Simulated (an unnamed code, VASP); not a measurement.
**Cross-check of Hf20Si56H22O51 (amorphous HfO2 on Si(100), 6.9 A) between VASP and the unnamed code**

Wanted: the spread between two codes on one cell, functional and k mesh. The cell is taken from a series of runs on this material, whose earlier steps may have relaxed, scaled, displaced or heated it; both programs get it as it stands.

Calculated with the unnamed code; plane waves, with VASP 6.6.1 beside it; PBE.

### Step 1. The starting structure

The cell holds 149 atoms: 56 Si, 22 H, 20 Hf and 51 O. Its edges and angles: a = 10.900 Å, b = 10.900 Å, c = 30.078 Å, α = 90.0°, β = 90.0°, γ = 90.0°. It derives from Si (7 planes of diamond Si(100)). A slab of 7 planes of diamond Si(100) (starting lattice constant a = 5.45 A), 10.90 x 10.90 A in plane, H on the bonds of its bottom face. 77 atoms (20 Hf, 51 O, 6 H) packed at random on it at 8.5 g/cm^3 (a layer of 7.2 A) and pushed apart as soft spheres. Langevin MD at fixed cell with the MACE-MP-0b2 small potential (Batatia et al., arXiv:2401.00096), steps of 1 fs: 0.42 ps at 3200 K with the crystal held, 3200 to 800 K in 1.2 ps with the crystal held, 800 to 300 K in 0.6 ps with its inner planes held; soft walls kept the melt out of the crystal while it was held; a soft lid kept the melt together. Then the atoms relaxed with the bottom plane held, under. Vacuum lies along c.

### Step 2. The unnamed code: single point, PBE

The unnamed code runs on its default PAW (the set named soft_2) files.

A single point takes one fixed geometry, so differences don't come from the geometry; what else differs is listed under the comparison.

Input file input.yaml:

```yaml
crystal:
  lattice:
    - [10.9, 0.0, 0.0]
    - [0.0, 10.9, 0.0]
    - [0.0, 0.0, 30.07812]
  atoms:
    - { symbol: Si, position: [0.00337, 0.00054, 0.21872] }
    - { symbol: Si, position: [0.12505, 0.12505, 0.08315] }
    - { symbol: Si, position: [5.0e-05, 0.25005, 0.12845] }
    - { symbol: Si, position: [0.12151, 0.37997, 0.17292] }
    - { symbol: Si, position: [0.25005, 5.0e-05, 0.12845] }
    - { symbol: Si, position: [0.37337, 0.12753, 0.17373] }
    - { symbol: Si, position: [0.25238, 0.26396, 0.21734] }
    - { symbol: Si, position: [0.37505, 0.37505, 0.08315] }
    - { symbol: Si, position: [0.1217, 0.14069, 0.25963] }
    - { symbol: Si, position: [0.99956, 0.24493, 0.31436] }
    - { symbol: Si, position: [0.15937, 0.34246, 0.35514] }
    - { symbol: Si, position: [0.2474, 0.01751, 0.30204] }
    - { symbol: Si, position: [0.36702, 0.14347, 0.3457] }
    - { symbol: Si, position: [0.38034, 0.38777, 0.26285] }
    - { symbol: Si, position: [0.99472, 0.49651, 0.2209] }
    - { symbol: Si, position: [0.12505, 0.62505, 0.08315] }
    - { symbol: Si, position: [5.0e-05, 0.75005, 0.12845] }
    - { symbol: Si, position: [0.12632, 0.87319, 0.17395] }
    - { symbol: Si, position: [0.25005, 0.50005, 0.12845] }
    - { symbol: Si, position: [0.37369, 0.6266, 0.17322] }
    - { symbol: Si, position: [0.2456, 0.74396, 0.22044] }
    - { symbol: Si, position: [0.37505, 0.87505, 0.08315] }
    - { symbol: Si, position: [0.12238, 0.61719, 0.26737] }
    - { symbol: Si, position: [0.98831, 0.73086, 0.31359] }
    - { symbol: Si, position: [0.11276, 0.84544, 0.36152] }
    - { symbol: Si, position: [0.25539, 0.50047, 0.31398] }
    - { symbol: Si, position: [0.35161, 0.66, 0.35671] }
    - { symbol: Si, position: [0.37117, 0.8735, 0.26393] }
    - { symbol: Si, position: [0.49599, 0.99426, 0.2171] }
    - { symbol: Si, position: [0.62505, 0.12505, 0.08315] }
[... 113 atom lines left out ...]
    - { symbol: H, position: [0.68922, 0.65075, 0.61403] }
    - { symbol: H, position: [0.70779, 0.31957, 0.47086] }
    - { symbol: H, position: [0.10995, 0.38928, 0.41859] }
    - { symbol: H, position: [0.08367, 0.2125, 0.45627] }
    - { symbol: H, position: [0.69565, 0.21426, 0.54875] }
    - { symbol: H, position: [0.72974, 0.05518, 0.48817] }
kpoints:
  mp_grid: { grid: [1, 1, 1] }
hamiltonian:
  xc: pbe
scf:
  occupations: { method: fermi_dirac, width: 0.025 }
output:
  forces: true
  eigenvalues: true
```

Started as:

```bash
$ dft run input.yaml --threads 8 --pin off --max-ram 15872MiB --backend cpu --events-out ev --progress --plain --runs-dir out
```

Numbers of over 12 decimals in the logs are rounded to 6 here.

The log of the run:

```text
Engine: dft, x86_64-unknown-linux-gnu
Pseudopotentials: kind: paw
Pseudopotential: Si, paw, valence charge 4, recommended cutoff 420 eV (normal), Si.paw
Pseudopotential: H, paw, valence charge 1, recommended cutoff 420 eV (normal), H.paw
Pseudopotential: Hf, paw, valence charge 26, recommended cutoff 420 eV (normal), Hf.paw
Pseudopotential: O, paw, valence charge 6, recommended cutoff 420 eV (normal), O.paw
Functional definition: PBE
  parameter kappa = 0.804
  parameter beta = 0.066725
  exchange = pbe_x(kappa = kappa, mu = beta*pi^2/3)
  correlation = pbe_c(beta = beta)
Crystal: 149 atoms, lattice volume = 3573.581 Å³
Basis set: ecut = 420 eV, 69941 PW (Γ), exchange–correlation on 150×150×432 points (8 copies of the dense FFT grid, shifted against one another)
Bands: 685, of which v1, the nominal top of the filled ones, is band 536 counted from 1 (535 counted from 0)
Symmetry: 1 space group operations
Space group: P1 (ITA 1), of the structure as read, at distance tolerance 1.5e-4 Å
k-points: 1
Non-local potential: Si, projectors of the file, l = 0: 2, l = 1: 2, l = 2: 2
Non-local potential: H, projectors of the file, l = 0: 2, l = 1: 1
Non-local potential: Hf, projectors of the file, l = 0: 3, l = 1: 2, l = 2: 2, l = 3: 3
Non-local potential: O, projectors of the file, l = 0: 2, l = 1: 2, l = 2: 1
PAW form: soft (Blöchl's): semilocal exchange-correlation on the pseudo side does not see the compensation charge
PAW one-centre angular grid: Si, 110 points (default); XC on 64 Gauss nodes
PAW one-centre angular grid: H, 110 points (default); XC on 64 Gauss nodes
PAW one-centre angular grid: Hf, 590 points (default); XC on 64 Gauss nodes
PAW one-centre angular grid: O, 110 points (default); XC on 64 Gauss nodes
Initial density: superposition of atomic densities (neutral atoms: chi_scale 0, normalization atom), corrected by the library's trained network
Initial wavefunctions: pseudopotential atomic-orbital guess
Functional: x = pbe(κ = 0.804, μ = 0.219515), c = pbe(β = 0.066725)
SCF iter   1: F=—  HF=-379395.875670 eV  |F-HF|=—  |Δ(HF+E_count)|=         —  Δρ=3.69e-3  dr2=7.67e0  ethr=1.77e-3  ⟨swp⟩=7.0  Hψ=2905  notcnv=0  defer=90
preconditioner: auto → Resta (q_TF=auto, 2.232 Å⁻¹)  ε∞=3.5  [insulator: Δε(μ)=0.821 eV  Ē_g=11.884 eV  σ=0.025 eV  W_gap=1.00  n_scr=664 (ndim 8)  ℏωp=18.8 eV  f_vac=0.377  D(μ)=0.00/eV (n_scr^D=0)  ε∞_Penn≈3.5  vacuum switching on, ρ_ref=1.0e-2 e/Å³]
SCF iter   2: F=—  HF=-379395.176618 eV  |F-HF|=—  |Δ(HF+E_count)|=   6.99e-1  Δρ=1.74e-2  dr2=2.49e1  ethr=7.16e-4  ⟨swp⟩=3.0  Hψ=812  notcnv=0  defer=142  recentre
preconditioner: auto → LDOS  [insulator: Δε(μ)=0.130 eV  Ē_g=11.396 eV  σ=0.025 eV  W_gap=0.86  n_scr=664 (ndim 8)  ℏωp=18.8 eV  f_vac=0.378  D(μ)=10.41/eV (n_scr^D=26)  ε∞_Penn≈3.7  β→1.0]
SCF iter   3: F=—  HF=-379395.094054 eV  |F-HF|=—  |Δ(HF+E_count)|=   8.26e-2  Δρ=3.19e-3  dr2=4.34e0  ethr=7.16e-4  ⟨swp⟩=2.0  Hψ=795  notcnv=0  defer=133
SCF iter   4: F=—  HF=-379394.649073 eV  |F-HF|=—  |Δ(HF+E_count)|=   4.45e-1  Δρ=5.03e-3  dr2=2.28e0  ethr=4.05e-4  ⟨swp⟩=7.0  Hψ=1008  notcnv=0  defer=69
automatic band count: iteration 4 solves 621 bands in place of 685: the levels show a gap, and the empty bands left out lie too high to hold charge; the band table lists the bands solved (type scf.n_extra_bands for more)
SCF iter   5: F=—  HF=-379394.344803 eV  |F-HF|=—  |Δ(HF+E_count)|=   3.04e-1  Δρ=3.02e-3  dr2=6.64e-1  ethr=2.12e-4  ⟨swp⟩=2.0  Hψ=787  notcnv=0  defer=71
SCF iter   6: F=—  HF=-379394.296396 eV  |F-HF|=—  |Δ(HF+E_count)|=   4.84e-2  Δρ=1.30e-3  dr2=1.00e-1  ethr=6.20e-5  ⟨swp⟩=2.0  Hψ=772  notcnv=0  defer=75
SCF iter   7: F=—  HF=-379394.293808 eV  |F-HF|=—  |Δ(HF+E_count)|=   2.59e-3  Δρ=1.25e-3  dr2=1.31e-1  ethr=9.33e-6  ⟨swp⟩=2.0  Hψ=767  notcnv=0  defer=75
SCF iter   8: F=—  HF=-379394.290865 eV  |F-HF|=—  |Δ(HF+E_count)|=   2.94e-3  Δρ=2.04e-4  dr2=2.44e-3  ethr=9.33e-6  ⟨swp⟩=3.0  Hψ=725  notcnv=0  defer=70
SCF iter   9: F=—  HF=-379394.290811 eV  |F-HF|=—  |Δ(HF+E_count)|=   5.40e-5  Δρ=1.28e-4  dr2=1.05e-3  ethr=2.28e-7  ⟨swp⟩=2.0  Hψ=1005  notcnv=0  defer=70
SCF iter  10: F=—  HF=-379394.290852 eV  |F-HF|=—  |Δ(HF+E_count)|=   4.09e-5  Δρ=1.00e-4  dr2=7.44e-4  ethr=9.83e-8  ⟨swp⟩=2.0  Hψ=771  notcnv=0  defer=70
SCF iter  11: F=—  HF=-379394.290760 eV  |F-HF|=—  |Δ(HF+E_count)|=   9.21e-5  Δρ=4.98e-5  dr2=1.54e-4  ethr=6.94e-8  ⟨swp⟩=1.0  Hψ=551  notcnv=0  defer=70
SCF iter  12: F=—  HF=-379394.290825 eV  |F-HF|=—  |Δ(HF+E_count)|=   6.56e-5  Δρ=3.44e-5  dr2=7.33e-5  ethr=1.43e-8  ⟨swp⟩=2.0  Hψ=957  notcnv=0  defer=70
SCF iter  13: F=—  HF=-379394.289238 eV  |F-HF|=—  |Δ(HF+E_count)|=   1.59e-3  Δρ=1.99e-5  dr2=2.16e-5  ethr=6.84e-9  ⟨swp⟩=2.0  Hψ=1022  notcnv=0  defer=70
[...]
atom  98  O     -0.61078902    -1.00761565    -3.76700552
  atom  99  O      0.00705159    -0.10816696     0.12966863
  atom 100  O     -0.01131684    -0.01844381     0.07511859
  atom 101  O      0.03315829    -0.01308920     0.11451427
  atom 102  O     -0.05009154     0.03160439     0.08366037
  atom 103  O      0.82045081    -0.32885907    -3.26722425
  atom 104  O     -0.00293066    -0.03518151     0.12544168
  atom 105  O     -0.01467209    -0.01460497     0.06461307
  atom 106  O      0.00074041     0.00230561     0.06383698
  atom 107  O      0.00278857    -0.03130992     0.06242521
  atom 108  O     -0.02074833    -0.03698566     0.12155609
  atom 109  O      0.03576154     0.02246999     0.08957512
  atom 110  O      0.02012157    -0.05699064     0.24400521
  atom 111  O      0.00372553     0.02263487     0.11894991
  atom 112  O      0.07311147    -0.05250272     0.05812578
  atom 113  O     -0.00480672     0.03740612     0.09821561
  atom 114  O     -0.20685426    -0.01582847    -5.57655040
  atom 115  O      0.24357691    -0.24489140    -5.23377962
  atom 116  O     -0.09968063    -0.10533023     0.05746120
  atom 117  O     -0.03793041     0.06101408     0.03958942
  atom 118  O     -0.00788120     0.01179249     0.08911993
  atom 119  O     -0.52039646     0.43856991    -3.67466356
  atom 120  O     -0.14125280    -0.00175088    -0.03470888
  atom 121  O     -0.03325105    -0.00623348     0.07393554
[...]
atom 142  O      0.05025467     0.12761021     0.12610634
  atom 143  O      0.02585385    -0.02304389     0.12780866
  atom 144  H      0.00975747     0.00316810    -0.02673051
  atom 145  H     -0.06314035     0.05182041    -0.04426268
  atom 146  H      0.23291551    -0.18742962    -2.79760643
  atom 147  H     -0.02836183    -0.06932064    -0.05164738
  atom 148  H     -0.00084487    -0.02015125    -0.00060873
  atom 149  H     -0.01821737    -0.01099464    -0.08917424
  max |Σ_I F_I| component: 5.10e-5 eV/Å
--- Band table (eV) ---
  k-point 0: bands = [... 532 lower, 2.4551, 2.5228, 2.5396, 2.7673, 2.9016, 3.0382, 3.1421, 3.2030, ... 81 higher]
```

The job ended after 29 s (8 threads of Intel Xeon 6975P-C (Granite Rapids), shared host; peak memory 5.8 GiB).

Reading the cycles: dr2 is the Hartree energy of the density residual (eV), the measure of convergence; HF is the Harris–Foulkes estimate of the energy, which meets the free energy F at convergence.

### Step 3. VASP: single point, PBE

The same cell, functional, mesh and smearing now go to VASP, with its own data sets.

Lines of VASP's logs that name or quote its potential files are left out.

Input file INCAR:

```
SYSTEM = Hf20Si56H22O51
PREC = Accurate
ENCUT = 520
EDIFF = 1E-06
NELM = 120
ISMEAR = -1
SIGMA = 0.025
LREAL = Auto
ALGO = Normal
GGA = PE
NBANDS = 480
LASPH = .TRUE.
LORBIT = 11
LWAVE = .FALSE.
LCHARG = .FALSE.
ISIF = 2
GGA_COMPAT = .FALSE.
EFERMI = MIDGAP
```

Input file POSCAR:

```
Hf20Si56H22O51
1.0
   10.9000000000      0.0000000000      0.0000000000
    0.0000000000     10.9000000000      0.0000000000
    0.0000000000      0.0000000000     30.0781200000
Si H Hf O
56 22 20 51
Direct
    0.0033700000      0.0005400000      0.2187200000
    0.1250500000      0.1250500000      0.0831500000
    0.0000500000      0.2500500000      0.1284500000
    0.1215100000      0.3799700000      0.1729200000
    0.2500500000      0.0000500000      0.1284500000
    0.3733700000      0.1275300000      0.1737300000
    0.2523800000      0.2639600000      0.2173400000
    0.3750500000      0.3750500000      0.0831500000
    0.1217000000      0.1406900000      0.2596300000
    0.9995600000      0.2449300000      0.3143600000
    0.1593700000      0.3424600000      0.3551400000
    0.2474000000      0.0175100000      0.3020400000
    0.3670200000      0.1434700000      0.3457000000
    0.3803400000      0.3877700000      0.2628500000
    0.9947200000      0.4965100000      0.2209000000
    0.1250500000      0.6250500000      0.0831500000
    0.0000500000      0.7500500000      0.1284500000
    0.1263200000      0.8731900000      0.1739500000
    0.2500500000      0.5000500000      0.1284500000
    0.3736900000      0.6266000000      0.1732200000
    0.2456000000      0.7439600000      0.2204400000
    0.3750500000      0.8750500000      0.0831500000
    0.1223800000      0.6171900000      0.2673700000
    0.9883100000      0.7308600000      0.3135900000
    0.1127600000      0.8454400000      0.3615200000
    0.2553900000      0.5004700000      0.3139800000
    0.3516100000      0.6600000000      0.3567100000
    0.3711700000      0.8735000000      0.2639300000
    0.4959900000      0.9942600000      0.2171000000
    0.6250500000      0.1250500000      0.0831500000
[... 113 atom lines left out ...]
    0.7469300000      0.7333100000      0.3860700000
    0.3113500000      0.9598800000      0.4658100000
    0.6194100000      0.8905300000      0.4227000000
    0.3463500000      0.9991600000      0.5578500000
    0.0782200000      0.1753700000      0.4857700000
    0.5826700000      0.1159000000      0.6603500000
```

Input file KPOINTS:

```
Automatic mesh
0
Gamma
1 1 1
0 0 0
```

Potentials, in the order of the species: Si, H, Hf_pv and O (PBE family, release 64).

Started as:

```bash
$ export OMP_NUM_THREADS=3
$ mpirun -np 1 vasp_gam
```

The log of the run:

```text
[banner, memory and clock lines left out]
running    1 mpi-ranks, on    1 nodes
[...]
Offloading initialized ...    1 GPUs detected
[...]
LDA part: xc-table for (Slater+PW92), standard interpolation
 POSCAR, INCAR and KPOINTS ok, starting setup
[...]
entering main loop
       N       E                     dE             d eps       ncg     rms          rms(c)
DAV:   1     0.649552781916E+04    0.64955E+04   -0.39177E+05  1032   0.142E+03
DAV:   2    -0.320082833566E+03   -0.68156E+04   -0.64716E+04  1184   0.341E+02
DAV:   3    -0.115289191084E+04   -0.83281E+03   -0.82595E+03  1200   0.112E+02
DAV:   4    -0.118311843356E+04   -0.30227E+02   -0.30110E+02  1152   0.230E+01
[...]
DAV:  39    -0.103470076046E+04   -0.75592E-05   -0.18674E-07   680   0.527E-04    0.216E-03
DAV:  40    -0.103470076204E+04   -0.15765E-05   -0.64339E-08   704   0.281E-04    0.174E-03
DAV:  41    -0.103470076270E+04   -0.66095E-06   -0.38901E-08   680   0.267E-04
   1 F= -.10347008E+04 E0= -.10346887E+04  d E =-.241750E-01
```

Hardware: 1 × NVIDIA H100 80GB HBM3 (shared with other runs) with 1 MPI rank × 3 threads of AMD EPYC 7R13 (Zen 3), shared host.

Parts of OUTCAR (step 3):

```text
  FREE ENERGIE OF THE ION-ELECTRON SYSTEM (eV)
  ---------------------------------------------------
  free  energy   TOTEN  =     -1034.7007627009 eV

  energy  without entropy=    -1034.6765877014  energy(sigma->0) =    -1034.68867520
```

### Step 4. Side by side

Known differences besides the potentials themselves: the data sets hold 1072 valence electrons in the unnamed code (on its default PAW (the set named soft_2) files) and 752 in VASP; the cutoff is 420 eV in the unnamed code and 520 eV in VASP (PREC = Accurate, projectors in real space). Total energies have different zeros and are not compared.

The two programs side by side:

| quantity | unnamed code | VASP | difference |
| --- | --- | --- | --- |
| gap on the k mesh (eV) | 0.134 | 0.133 | +0.001 |

Forces on 9 of the 149 atoms, those with the largest forces and the largest differences (eV/Å; atoms numbered as in POSCAR):

| atom | unnamed code x, y, z | VASP x, y, z |
| --- | --- | --- |
| Si13 | 0.330, -0.067, 7.218 | 0.337, -0.075, 7.185 |
| Si25 | 0.560, -12.625, 8.142 | 0.550, -12.415, 8.100 |
| Si39 | 0.156, -0.638, 6.297 | 0.139, -0.620, 6.259 |
| Si41 | -0.592, 0.524, 5.875 | -0.568, 0.502, 5.838 |
| Si53 | 0.901, -1.123, 5.833 | 0.882, -1.100, 5.810 |
| Si55 | -0.688, 1.136, 6.297 | -0.666, 1.111, 6.267 |
| O115 | 0.036, 0.022, 0.090 | -0.117, 0.151, 0.160 |
| O127 | -0.033, -0.006, 0.074 | 0.168, -0.063, -0.014 |
| O134 | 2.846, 13.915, -6.012 | 2.830, 13.718, -5.995 |

The forces differ by 51 meV/Å r.m.s., which is 3.6 % of the r.m.s. force of 1.430 eV/Å (both taken over all components). A gap on the mesh is an upper bound, since the band edges may lie between its points; neither run holds spin-orbit coupling, which can move the band edges of a compound of Hf. Where the cell holds vacuum, a pressure given here is an average over it and none of the material.

### Step 5. Summary of results

| Property | Result |
| --- | --- |
| r.m.s. force difference (single point, PBE) | 3.6 % of the r.m.s. force |

In words: The r.m.s. force difference is 3.6 % of the r.m.s. force (single point, PBE), beyond the 3 % picked in this series as the mark of a large difference. The data sets hold unlike numbers of valence electrons (1072 in the unnamed code and 752 in VASP), so part of the differences may come from the potentials. What causes the difference of the single point, PBE pair stays open here. How closely two codes agree says nothing of how well the functional describes the real material.

[Lines on the potential files, build, host, timing and source positions are cut from VASP's logs without a mark.]

[Logs are printed without paths, hosts, clocks, repeated set-up lines and the standing remarks that a program may print on its own settings, such as how far it seeks lower states.]

[Hosts, paths, dates, database ids (printed as entryN), source tags and the programs' standing remarks are cut or masked in the printed files.]

[VASP runs that did not converge can be left out without a line of their own.]
